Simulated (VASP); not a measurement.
Write the native input for VASP 6.6.1 that does the following.

```yaml
Task: single point
Functional: LDA
Potentials_or_basis: VASP PAW LDA potentials, release 64 (Cd, Sc_sv)
Cutoff: 520 eV
k_mesh: 6 × 6 × 6
Occupations: methfessel-paxton, width 0.05 eV
Spin: no spin polarisation
Dipole_correction: no
Further_INCAR_settings: ALGO = Fast; EDIFF = 1e-07; NBANDS = 18
```

The structure of ScCd lies in POSCAR:

```
ScCd
1.0
    3.5262555900      0.0000000000      0.0000000000
    0.0000000000      3.5262555900      0.0000000000
    0.0000000000      0.0000000000      3.5262555900
Cd Sc
1 1
Direct
    0.0000000000      0.0000000000      0.0000000000
    0.5000000000      0.5000000000      0.5000000000
```

The cell comes from a database or a generator and needn't be the stable form of this composition.

These files were run (other wordings do the same):

INCAR

```
ALGO     = Fast           # electronic algorithm
EDIFF    = 1E-7           # SCF threshold, eV
ENCUT    = 520            # plane-wave cutoff, eV
ISIF     = 2              # what is computed and relaxed
ISMEAR   = 1              # smearing method
LASPH    = True           # aspherical terms in the spheres
LCHARG   = True           # write CHGCAR
LELF     = True           # ELF
LREAL    = False          # projectors in reciprocal space
LVHAR    = True         
LWAVE    = False          # write WAVECAR
NBANDS   = 18             # bands
NELM     = 100            # most SCF steps
PREC     = Accurate       # precision mode
SIGMA    = 0.05           # smearing width, eV
```

KPOINTS

```
k-points
0
Gamma
  6 6 6
```

Potentials or basis: VASP PAW LDA potentials, release 64 (Cd, Sc_sv).

The run is started by

```sh
$ cat potpaw_LDA.64/Cd/POTCAR potpaw_LDA.64/Sc_sv/POTCAR > POTCAR
$ mpirun -np 1 vasp_std > vasp.out
```

Results of the run:

```json
{
  "Pressure": "-5.2 GPa",
  "Band gap on the k mesh": "none (metal or under the smearing width)"
}
```

Wall time 8.7 s on 1 thread of Intel(R) Xeon(R) 6975P-C (Granite Rapids), with other jobs on the host, peak memory 0.13 GiB.
